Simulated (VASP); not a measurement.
**NiTe2 (Melonite) with PBEsol + U: from relaxation to properties**

Aim: relax NiTe2 (Melonite) with PBEsol + U, compute its properties on that cell and hold them against experiment. The steps: magnetic order: ferromagnetic, magnetic order: antiferromagnetic, q = (0, 0, 1/2), magnetic order: antiferromagnetic, q = (1/2, 1/2, 1/2), magnetic order: antiferromagnetic, q = (1/2, 1/2, 0), the orders side by side, relaxing cell and atoms (PBEsol + U), second relaxation, density, ELF and potential (PBEsol + U), band structure (PBEsol + U), total and projected DOS (PBEsol + U), zone-centre phonons (PBEsol + U) and bands along the symmetry lines (PBEsol + U + SOC). The start is a cell from a database of measured crystal structures.

Method: PBEsol, DFT+U (Ni d 5 eV), spin-polarised from a ferromagnetic start (one magnetic atom a cell); plane waves and PAW (Ni, Te), in the first sound run; inputs show where later runs differ, in VASP 6.6.1.

**What experiment says.**

“Topological Type-II Dirac Fermions Approaching the Fermi Level in a Transition Metal Dichalcogenide NiTe2” (2018, arxiv:1808.07610) reports for NiTe2, CdI2-type trigonal (1T), by powder XRD, Rietveld (crystals grown from Te solution, 300 K): lattice constant a (a from Rietveld refinement) 3.855 ± 0.0009 Å; Raman mode (Eg (tentative assignment)) about 76 cm⁻¹ [tentative assignment: paper says the peak is probably the Eg mode].

Most raw output is cut from this account.

The database entry behind the starting cell differs from later determinations by our own check (c about 0.7 % long), so it need not match the best structure at ambient conditions.

**1. The starting structure**

Symmetry: P-3m1, No. 164, trigonal system. Conventional cell: a = 3.861 Å, b = 3.861 Å, c = 5.297 Å, α = 90.00°, β = 90.00°, γ = 120.00°. Nearest to Ni lie 6 Te at 2.59 Å. Te has 3 Ni at 2.59 Å nearest. Farther neighbours and most contacts between anions are not listed.

Structure file:

```xyz
3
Lattice="3.8610 0.0000 0.0000 -1.9305 3.3437 0.0000 0.0000 0.0000 5.2970" Properties=species:S:1:pos:R:3 pbc="T T T"
Ni    0.0000    0.0000    0.0000
Te    0.0000    2.2291    1.3242
Te    1.9305    1.1146    3.9727
```

**2. Magnetic order: ferromagnetic**

The properties of a magnet depend on its order, so a few collinear patterns are compared first on the cell as listed, beginning with all moments parallel. PBEsol restores the gradient expansion of exchange and is tuned for the cells of solids. A Hubbard U penalises fractional filling of the localised shell, which semilocal functionals favour.

INCAR

```
SYSTEM = NiTe2
PREC = Accurate
ENCUT = 400
EDIFF = 1E-06
NELM = 100
ISMEAR = 0
SIGMA = 0.05
LREAL = .FALSE.
ALGO = Normal
GGA = PS
NBANDS = 19
ISPIN = 2
MAGMOM = 1 0 0
LDAU = .TRUE.
LDAUTYPE = 2
LDAUL = 2 -1
LDAUU = 5 0
LDAUJ = 0 0
LDAUPRINT = 1
LASPH = .TRUE.
LMAXMIX = 4
LORBIT = 11
LWAVE = .FALSE.
LCHARG = .FALSE.
KPAR = 8
ISIF = 2
```

POSCAR

```
NiTe2
1.0
    3.8610000000      0.0000000000      0.0000000000
   -1.9305000000      3.3437240840      0.0000000000
    0.0000000000      0.0000000000      5.2970000000
Ni Te
1 2
Direct
    0.0000000000      0.0000000000      0.0000000000
    0.3333333333      0.6666666667      0.2500000000
    0.6666666667      0.3333333333      0.7500000000
```

KPOINTS

```
Automatic mesh
0
Gamma
7 7 4
0 0 0
```

PAW data sets: Ni and Te (PBE family, release 64).

Started as:

```
mpirun -np 8 vasp_std
```

Elapsed: 32 s, on 8 MPI ranks of AMD EPYC 7R43, shared host; peak memory 1.6 GiB.

The k-mesh is coarse for a metal. A U on the itinerant d states of such a compound is hard to justify; it moves the bands at the Fermi level. The PAW data sets were made with PBE, which is usual practice but a small mismatch for other functionals. At this level the cell is under a tension of 5.2 GPa, so at these settings it is away from equilibrium.

Numbers from this step:

```
SCF cycles              : 17
electrons               : 22
bands                   : 19
irreducible k-points    : 28
symmetry operations     : 12
free energy (TOTEN)     : -11.02 eV
energy at zero smearing : -11.02 eV
Fermi energy            : 7.766 eV
pressure                : -5.244 GPa
metallic                : yes
```

The spin moment in the PAW sphere vanishes on all atoms.

Force by atom:

```
atom  x (eV/Å)  y (eV/Å)  z (eV/Å)   size
 Ni1     0.000     0.000     0.000  0.000
 Te2     0.000     0.000    -0.404  0.404
 Te3     0.000     0.000     0.404  0.404
```

The moments fall under 0.1 μB, and the mesh shows no gap.

**3. Magnetic order: antiferromagnetic, q = (0, 0, 1/2)**

This step: PBEsol, DFT+U (Ni d 5 eV), spin-polarised from an antiferromagnetic start; plane waves and PAW (Ni, Te) (VASP 6.6.1).

System of this step: NiTe2 (Melonite). It takes space group P-3m1 (No. 164, trigonal). Conventional cell: a = 3.861 Å, b = 3.861 Å, c = 5.297 Å, α = 90.00°, β = 90.00°, γ = 120.00°. Ni has 6 Te at 2.59 Å nearest. Nearest to Te lie 3 Ni at 2.59 Å. Farther neighbours and most contacts between anions are not listed.

Next, a pattern with opposite moments, which needs a doubled cell; q is given in the reciprocal vectors of the primitive cell.

Changes to INCAR since step 2:

```diff
@@ -10,5 +10,5 @@
 GGA = PS
-NBANDS = 19
+NBANDS = 31
 ISPIN = 2
-MAGMOM = 1 0 0
+MAGMOM = 1 -1 0 0 0 0
 LDAU = .TRUE.
```

POSCAR

```
NiTe2
1.0
    3.8610000000      0.0000000000      0.0000000000
   -1.9305000000      3.3437240840      0.0000000000
    0.0000000000      0.0000000000     10.5940000000
Ni Te
2 4
Direct
    0.0000000000      0.0000000000      0.0000000000
    0.0000000000      0.0000000000      0.5000000000
    0.3333333333      0.6666666667      0.1250000000
    0.3333333333      0.6666666667      0.6250000000
    0.6666666667      0.3333333333      0.3750000000
    0.6666666667      0.3333333333      0.8750000000
```

KPOINTS

```
Automatic mesh
0
Gamma
7 7 2
0 0 0
```

Started as:

```
mpirun -np 8 vasp_std
```

Elapsed: 46 s, on 8 MPI ranks; peak memory 2.1 GiB.

At this level the cell is under a tension of 5.3 GPa, so at these settings it is away from equilibrium.

This step gave:

- SCF cycles: 16
- electrons: 44
- bands: 31
- irreducible k-points: 16
- free energy (TOTEN): -22.03 eV
- energy at zero smearing: -22.03 eV
- pressure: -5.265 GPa

Spin moment in the PAW sphere by atom:

```
atom  spin moment in the PAW sphere (μB)
 Ni1                             -0.0010
 Ni2                              0.0010
 Te3                              0.0000
 Te4                              0.0000
 Te5                              0.0000
 Te6                              0.0000
```

Force by atom:

```
atom  x (eV/Å)  y (eV/Å)  z (eV/Å)   size
 Ni1     0.000     0.000     0.000  0.000
 Ni2     0.000     0.000     0.000  0.000
 Te3     0.000     0.000    -0.404  0.404
 Te4     0.000     0.000    -0.404  0.404
 Te5     0.000     0.000     0.404  0.404
 Te6     0.000     0.000     0.404  0.404
```

The energy lies +0.0 meV an atom from the first pattern, a difference of sampling, since both runs hold the same state. The moments fall under 0.1 μB, and the mesh shows no gap.

**4. Magnetic order: antiferromagnetic, q = (1/2, 1/2, 1/2)**

INCAR is that of step 3.

POSCAR

```
NiTe2
1.0
    7.7220000000      0.0000000000      0.0000000000
    1.9305000000      3.3437240840      0.0000000000
    3.8610000000      0.0000000000      5.2970000000
Ni Te
2 4
Direct
    0.0000000000      0.0000000000      0.0000000000
    0.5000000000      0.0000000000      0.0000000000
    0.7083333333      0.6666666667      0.2500000000
    0.2083333333      0.6666666667      0.2500000000
    0.7916666667      0.3333333333      0.7500000000
    0.2916666667      0.3333333333      0.7500000000
```

KPOINTS

```
Automatic mesh
0
Gamma
7 7 7
0 0 0
```

Started as:

```
mpirun -np 8 vasp_std
```

It took 7.1 min on 8 MPI ranks; peak memory 4.6 GiB.

At this level the cell is under a tension of 5.1 GPa, so at these settings it is away from equilibrium.

Numbers from this step:

| Item | Value |
| --- | --- |
| SCF cycles | 32 |
| irreducible k-points | 100 |
| symmetry operations | 4 |
| free energy (TOTEN) | -21.98 eV |
| energy at zero smearing | -21.98 eV |
| Fermi energy | 7.788 eV |
| pressure | -5.145 GPa |

Force by atom:

```
atom  x (eV/Å)  y (eV/Å)  z (eV/Å)   size
 Ni1     0.000     0.000     0.000  0.000
 Ni2     0.000     0.000     0.000  0.000
 Te3    -0.022     0.013    -0.406  0.407
 Te4    -0.022     0.013    -0.406  0.407
 Te5     0.022    -0.013     0.406  0.407
 Te6     0.022    -0.013     0.406  0.407
```

The energy lies +9.0 meV an atom from the first pattern, a difference of sampling, since both runs hold the same state. The moments fall under 0.1 μB, and the mesh shows no gap.

**5. Magnetic order: antiferromagnetic, q = (1/2, 1/2, 0)**

INCAR is that of step 4.

POSCAR

```
NiTe2
1.0
    7.7220000000      0.0000000000      0.0000000000
    1.9305000000      3.3437240840      0.0000000000
    0.0000000000      0.0000000000      5.2970000000
Ni Te
2 4
Direct
    0.0000000000      0.0000000000      0.0000000000
    0.5000000000      0.0000000000      0.0000000000
    0.8333333333      0.6666666667      0.2500000000
    0.3333333333      0.6666666667      0.2500000000
    0.1666666667      0.3333333333      0.7500000000
    0.6666666667      0.3333333333      0.7500000000
```

KPOINTS

```
Automatic mesh
0
Gamma
7 7 4
0 0 0
```

Started as:

```
mpirun -np 8 vasp_std
```

The job ended after 2.6 min (8 MPI ranks; peak memory 3.1 GiB; 17 min of CPU time).

This step gave:

| Property | Result |
| --- | --- |
| SCF cycles | 22 |
| irreducible k-points | 60 |
| free energy (TOTEN) | -22.00 eV |
| energy at zero smearing | -21.99 eV |
| Fermi energy | 7.777 eV |
| pressure | -5.174 GPa |

Force by atom:

```
atom  x (eV/Å)  y (eV/Å)  z (eV/Å)   size
 Ni1     0.000     0.000     0.000  0.000
 Ni2     0.000     0.000     0.000  0.000
 Te3    -0.020     0.011    -0.427  0.428
 Te4    -0.020     0.011    -0.427  0.428
 Te5     0.020    -0.011     0.427  0.428
 Te6     0.020    -0.011     0.427  0.428
```

The energy lies +6.1 meV an atom from the first pattern, a difference of sampling, since both runs hold the same state. The moments fall under 0.1 μB, and the mesh shows no gap.

**6. The orders side by side**

This step: collinear orders at PBEsol, DFT+U (Ni d 5 eV); plane waves and PAW (VASP 6.6.1).

No new run; the numbers come from the runs before.

Patterns, by row:

```
                                 start  atoms  energy less that of the first (meV/atom)  largest site moment (μB)     end state
                         ferromagnetic      3                                         0                         0  non-magnetic
    antiferromagnetic, q = (0, 0, 1/2)      6                                         0                         0  non-magnetic
antiferromagnetic, q = (1/2, 1/2, 1/2)      6                                         9                         0  non-magnetic
  antiferromagnetic, q = (1/2, 1/2, 0)      6                                       6.1                         0  non-magnetic
```

All patterns lost their moments. Runs that ended non-magnetic differ by up to 9.0 meV an atom among themselves, which is the error from the unlike meshes of the cells. The session goes on with moments started at or near zero.

**7. Relaxing cell and atoms (PBEsol + U)**

This step: PBEsol, DFT+U (Ni d 5 eV), zero-moment start; plane waves and PAW (Ni, Te) (VASP 6.6.1).

System of this step: NiTe2 (Melonite). The structure is trigonal, space group P-3m1 (No. 164). Conventional cell: a = 3.861 Å, b = 3.861 Å, c = 5.297 Å, α = 90.00°, β = 90.00°, γ = 120.00°. Nearest to Ni lie 6 Te at 2.59 Å. Nearest to Te lie 3 Ni at 2.59 Å. Farther neighbours and most contacts between anions are not listed.

The start need not lie at this functional's minimum. ISIF = 3 frees volume, shape and positions, and EDIFFG sets the threshold on forces and stress at which the search stops.

Changes to INCAR since step 5:

```diff
@@ -10,5 +10,5 @@
 GGA = PS
-NBANDS = 31
+NBANDS = 18
 ISPIN = 2
-MAGMOM = 1 -1 0 0 0 0
+MAGMOM = 0 -0 -0
 LDAU = .TRUE.
@@ -25,2 +25,5 @@
 KPAR = 8
-ISIF = 2
+IBRION = 2
+NSW = 60
+ISIF = 3
+EDIFFG = -0.01
```

POSCAR

```
NiTe2
1.0
    3.8610000000      0.0000000000      0.0000000000
   -1.9305000000      3.3437240840      0.0000000000
    0.0000000000      0.0000000000      5.2970000000
Ni Te
1 2
Direct
    0.0000000000      0.0000000000      0.0000000000
    0.3333333333      0.6666666667      0.2500000000
    0.6666666667      0.3333333333      0.7500000000
```

KPOINTS

```
Automatic mesh
0
Gamma
8 8 5
0 0 0
```

Started as:

```
mpirun -np 8 vasp_std
```

Elapsed: 3 min, on 8 MPI ranks; peak memory 1.8 GiB.

This run allows spin, but its moments start at zero, where symmetry between the spins tends to hold them, although Ni can carry a moment. The run keeps the 12 symmetry operations of its start, so it cannot find a distortion of lower symmetry.

Relaxation path:

```
step  energy less that of the first step (eV)  largest force (eV/Å)  pressure (GPa)  volume (Å³)
   1                                   0.0000                0.3099           -5.24        68.38
   2                                  -0.0246                0.6048            5.10        61.27
   3                                  -0.0736                0.1660           -0.21        64.30
   4                                  -0.0736                0.1766           -0.04        64.22
   5                                  -0.0764                0.1400           -0.03        64.00
   6                                  -0.0799                0.0327           -0.22        63.33
   7                                  -0.0797                0.0545            0.25        63.25
   8                                  -0.0799                0.0380            0.31        63.31
   9                                  -0.0800                0.0547           -0.51        63.86
  10                                  -0.0803                0.0464           -0.19        63.61
  11                                  -0.0807                0.0053            0.06        63.57
```

```
conventional cell, symmetrised  before  after  change
                         a (Å)   3.861  3.793  -1.8 %
                         b (Å)   3.861  3.793  -1.8 %
                         c (Å)   5.297  5.103  -3.7 %
              volume (Å³/atom)   22.79  21.19  -7.0 %
```

The atoms that moved most (Å, as changes of fractional coordinates times the final cell):

```
atom     dx     dy      dz  length
 Te2  0.000  0.000   0.016   0.016
 Te3  0.000  0.000  -0.016   0.016
```

The relaxed structure:

```xyz
3
Lattice="3.7929 0.0000 0.0000 -1.8964 3.2847 0.0000 0.0000 0.0000 5.1025" Properties=species:S:1:pos:R:3 pbc="T T T"
Ni    0.0000    0.0000    0.0000
Te    0.0000    2.1898    1.2917
Te    1.8964    1.0949    3.8109
```

Numbers from this step:

| Property | Result |
| --- | --- |
| electrons | 22 |
| bands | 18 |
| irreducible k-points | 40 |
| symmetry operations | 12 |
| free energy (TOTEN) | -11.06 eV |
| energy at zero smearing | -11.06 eV |
| Fermi energy | 8.801 eV |
| pressure | 0.05887 GPa |
| SCF cycles over all ionic steps | 97 |

It ends with a largest force of 0.005 eV/Å and a pressure of 0.06 GPa.

**8. Second relaxation**

The basis stayed that of the start cell while the cell moved. A rerun from the cell reached resets it; the error of the finite cutoff stays.

INCAR is that of step 7.

POSCAR

```
NiTe2
1.0
    3.7928926514      0.0000000000      0.0000000000
   -1.8964463257      3.2847413899      0.0000000000
    0.0000000000      0.0000000000      5.1025420495
Ni Te
1 2
Direct
    0.0000000000      0.0000000000      0.0000000000
    0.3333333333      0.6666666667      0.2531466248
    0.6666666667      0.3333333333      0.7468533752
```

KPOINTS is that of step 7.

Started as:

```
mpirun -np 8 vasp_std
```

Wall time 60 s (8 MPI ranks); peak memory 1.7 GiB.

Little changed from the start: no atom moved by 0.005 Å and no cell edge by 0.1 %.

Numbers from this step:

```yaml
free_energy_toten: -11.05 eV
energy_at_zero_smearing: -11.05 eV
fermi_energy: 8.817 eV
pressure: 0.03168 GPa
scf_cycles_over_all_ionic_steps: 31
```

It ends with a largest force of 0.010 eV/Å and a pressure of 0.03 GPa. The volume moved by only 0.10 %, so the volume is settled.

**9. Density, ELF and potential (PBEsol + U)**

The relaxed cell gets a fresh self-consistent run, on a basis set for its own volume, to fix the density and to check the remaining stress.

Changes to INCAR since step 8:

```diff
@@ -23,7 +23,5 @@
 LWAVE = .FALSE.
-LCHARG = .FALSE.
-KPAR = 8
-IBRION = 2
-NSW = 60
-ISIF = 3
-EDIFFG = -0.01
+LCHARG = .TRUE.
+ISIF = 2
+LELF = .TRUE.
+LVHAR = .TRUE.
```

POSCAR

```
NiTe2
1.0
    3.7918420588      0.0000000000      0.0000000000
   -1.8959210294      3.2838315500      0.0000000000
    0.0000000000      0.0000000000      5.1002143523
Ni Te
1 2
Direct
    0.0000000000      0.0000000000      0.0000000000
    0.3333333333      0.6666666667      0.2531639661
    0.6666666667      0.3333333333      0.7468360339
```

KPOINTS is that of step 8.

Started as:

```
mpirun -np 8 vasp_std
```

Run time: 43 s. Hardware: 8 MPI ranks; peak memory 0.74 GiB.

With spin, VASP writes an ELF for each channel.

This step gave:

```
SCF cycles : 15
bands      : 24
pressure   : -0.04580 GPa
```

Valence electrons inside each PAW sphere by angular momentum. Sphere charges, by row:

```
atom  s (e)  p (e)  d (e)  tot (e)
 Ni1  0.439  0.511  8.679    9.629
 Te2  1.406   1.86   0.07    3.336
 Te3  1.406   1.86   0.07    3.336
```

Valence density in the ac plane at fractional y = 0.000, with atoms of Ni within 0.2 Å of it. It is the smooth field of the valence electrons, not physical close to the nuclei.

Values in e/Å³, 18 rows by 14 columns, each cell a mean:
```
10  7  3  1  0  0  0  0  0  0  0  1  3  8
 5  3  1  0  0  0  0  0  0  0  0  1  1  3
 1  1  0  0  0  0  0  0  0  0  0  0  0  1
 0  0  0  0  0  0  0  0  0  0  0  0  0  0
 0  0  0  0  0  0  0  0  0  0  0  0  0  0
 0  0  0  0  0  0  0  0  0  0  0  0  0  0
 0  0  0  0  0  0  0  0  0  0  0  0  0  0
 0  0  0  0  0  0  0  0  0  0  0  0  0  0
 0  0  0  0  0  0  0  0  0  0  0  0  0  0
 0  0  0  0  0  0  0  0  0  0  0  0  0  0
 0  0  0  0  0  0  0  0  0  0  0  0  0  0
 0  0  0  0  0  0  0  0  0  0  0  0  0  0
 0  0  0  0  0  0  0  0  0  0  0  0  0  0
 0  0  0  0  0  0  0  0  0  0  0  0  0  0
 1  0  0  0  0  0  0  0  0  0  0  0  0  1
 3  2  1  0  0  0  0  0  0  0  0  0  1  2
 9  6  2  1  0  0  0  0  0  0  0  1  3  7
13  9  3  1  0  0  0  0  0  0  0  1  5 10
```
Columns run along a (3.8 Å), rows up along c (5.1 Å). Atoms in or near the plane, at fractional coordinates: Ni at (0.00, 0.00).

Electrostatic potential energy in the ac plane at fractional y = 0.000, with atoms of Ni within 0.2 Å of it. With pseudopotentials it is smooth inside the atoms' cores, unlike the true potential.

Values in eV, 18 rows by 14 columns, each cell a mean:
```
-66 -62 -33  -8  -2   0   0   0   0   0  -2 -14 -42 -64
-47 -36 -17  -5  -1  -1  -2  -2  -1  -1  -1  -7 -21 -41
-12  -9  -5  -1  -1  -3  -4  -5  -4  -2  -1  -2  -6 -10
 -1  -1   0   0  -1  -4  -6  -7  -5  -3  -1   0   0  -1
  2   2   2   1  -1  -4  -7  -8  -6  -3  -1   1   2   2
  3   3   3   1  -1  -3  -5  -5  -4  -2   0   2   3   3
  4   4   3   2   1  -1  -3  -3  -2  -1   1   2   3   4
  4   4   3   3   2   1   0   0   0   1   2   3   4   4
  4   4   4   3   2   2   1   1   1   2   2   3   4   4
  4   4   3   3   2   1   0   0   0   1   2   3   4   4
  4   4   3   2   1   0  -2  -2  -1   0   1   3   3   4
  3   3   3   2   0  -3  -4  -5  -4  -2   0   2   3   3
  3   3   2   1  -1  -4  -6  -7  -6  -3  -1   1   2   3
  0   1   1   0  -2  -4  -6  -8  -6  -3  -1   1   1   0
 -8  -6  -3  -1  -1  -3  -5  -5  -4  -3  -1  -1  -3  -7
-33 -24 -12  -3  -1  -1  -3  -3  -2  -1  -1  -5 -14 -27
-66 -58 -29  -7  -1   0   0   0   0   0  -2 -12 -37 -62
-66 -66 -40 -10  -2   1   1   1   1   0  -3 -17 -49 -66
```
Columns run along a (3.8 Å; values clipped at the 3rd and 97th percentile), rows up along c (5.1 Å). Atoms in or near the plane, at fractional coordinates: Ni at (0.00, 0.00).

ELF of up spins in the ac plane at fractional y = 0.000, with atoms of Ni within 0.2 Å of it. It is the smooth field of the valence electrons, not physical close to the nuclei.

Values, 18 rows by 14 columns, each cell a mean:
```
0.00 0.01 0.09 0.21 0.24 0.32 0.34 0.34 0.34 0.30 0.23 0.19 0.06 0.01
0.05 0.08 0.16 0.24 0.32 0.45 0.49 0.50 0.48 0.42 0.30 0.22 0.14 0.07
0.19 0.20 0.22 0.31 0.48 0.61 0.65 0.66 0.64 0.59 0.44 0.26 0.21 0.20
0.19 0.20 0.24 0.41 0.59 0.69 0.73 0.73 0.72 0.67 0.55 0.35 0.23 0.19
0.17 0.20 0.27 0.44 0.60 0.71 0.76 0.76 0.75 0.69 0.57 0.38 0.25 0.19
0.13 0.15 0.22 0.38 0.55 0.67 0.74 0.75 0.72 0.65 0.52 0.32 0.20 0.14
0.07 0.09 0.14 0.27 0.42 0.56 0.65 0.67 0.63 0.53 0.39 0.22 0.13 0.08
0.03 0.04 0.07 0.15 0.25 0.37 0.45 0.47 0.43 0.34 0.23 0.12 0.06 0.04
0.02 0.03 0.05 0.10 0.18 0.26 0.33 0.35 0.31 0.24 0.16 0.08 0.04 0.03
0.03 0.04 0.06 0.13 0.22 0.33 0.41 0.43 0.39 0.30 0.20 0.11 0.06 0.03
0.06 0.07 0.11 0.22 0.36 0.50 0.58 0.61 0.56 0.46 0.33 0.18 0.10 0.06
0.11 0.13 0.20 0.36 0.52 0.65 0.72 0.74 0.71 0.62 0.49 0.30 0.18 0.12
0.16 0.19 0.26 0.43 0.60 0.71 0.76 0.76 0.75 0.69 0.57 0.37 0.24 0.18
0.18 0.19 0.26 0.43 0.60 0.70 0.74 0.74 0.73 0.68 0.57 0.37 0.24 0.19
0.21 0.21 0.22 0.34 0.52 0.64 0.68 0.68 0.67 0.62 0.48 0.28 0.21 0.21
0.10 0.13 0.19 0.26 0.38 0.51 0.55 0.56 0.55 0.49 0.34 0.23 0.17 0.12
0.01 0.02 0.10 0.22 0.26 0.34 0.37 0.38 0.37 0.32 0.24 0.19 0.08 0.01
0.01 0.01 0.07 0.20 0.22 0.27 0.28 0.28 0.28 0.26 0.22 0.17 0.05 0.00
```
Columns run along a (3.8 Å), rows up along c (5.1 Å). Atoms in or near the plane, at fractional coordinates: Ni at (0.00, 0.00).

In this run the pressure is -0.05 GPa, small enough to go on.

[end of part 1 of 2]

[Lines on the potential files, build, host, timing and source positions are cut from VASP's logs without a mark.]

[Logs are printed without paths, hosts, clocks, repeated set-up lines and the standing remarks that a program may print on its own settings, such as how far it seeks lower states.]

[Hosts, paths, dates, database ids (printed as entryN), source tags and the programs' standing remarks are cut or masked in the printed files.]

[A measured line is paired with the nearest computed mode of its activity, which favours agreement.]

[In band tables of VASP the shares of atoms and orbitals are scaled to a sum of 1 inside the atoms' spheres.]
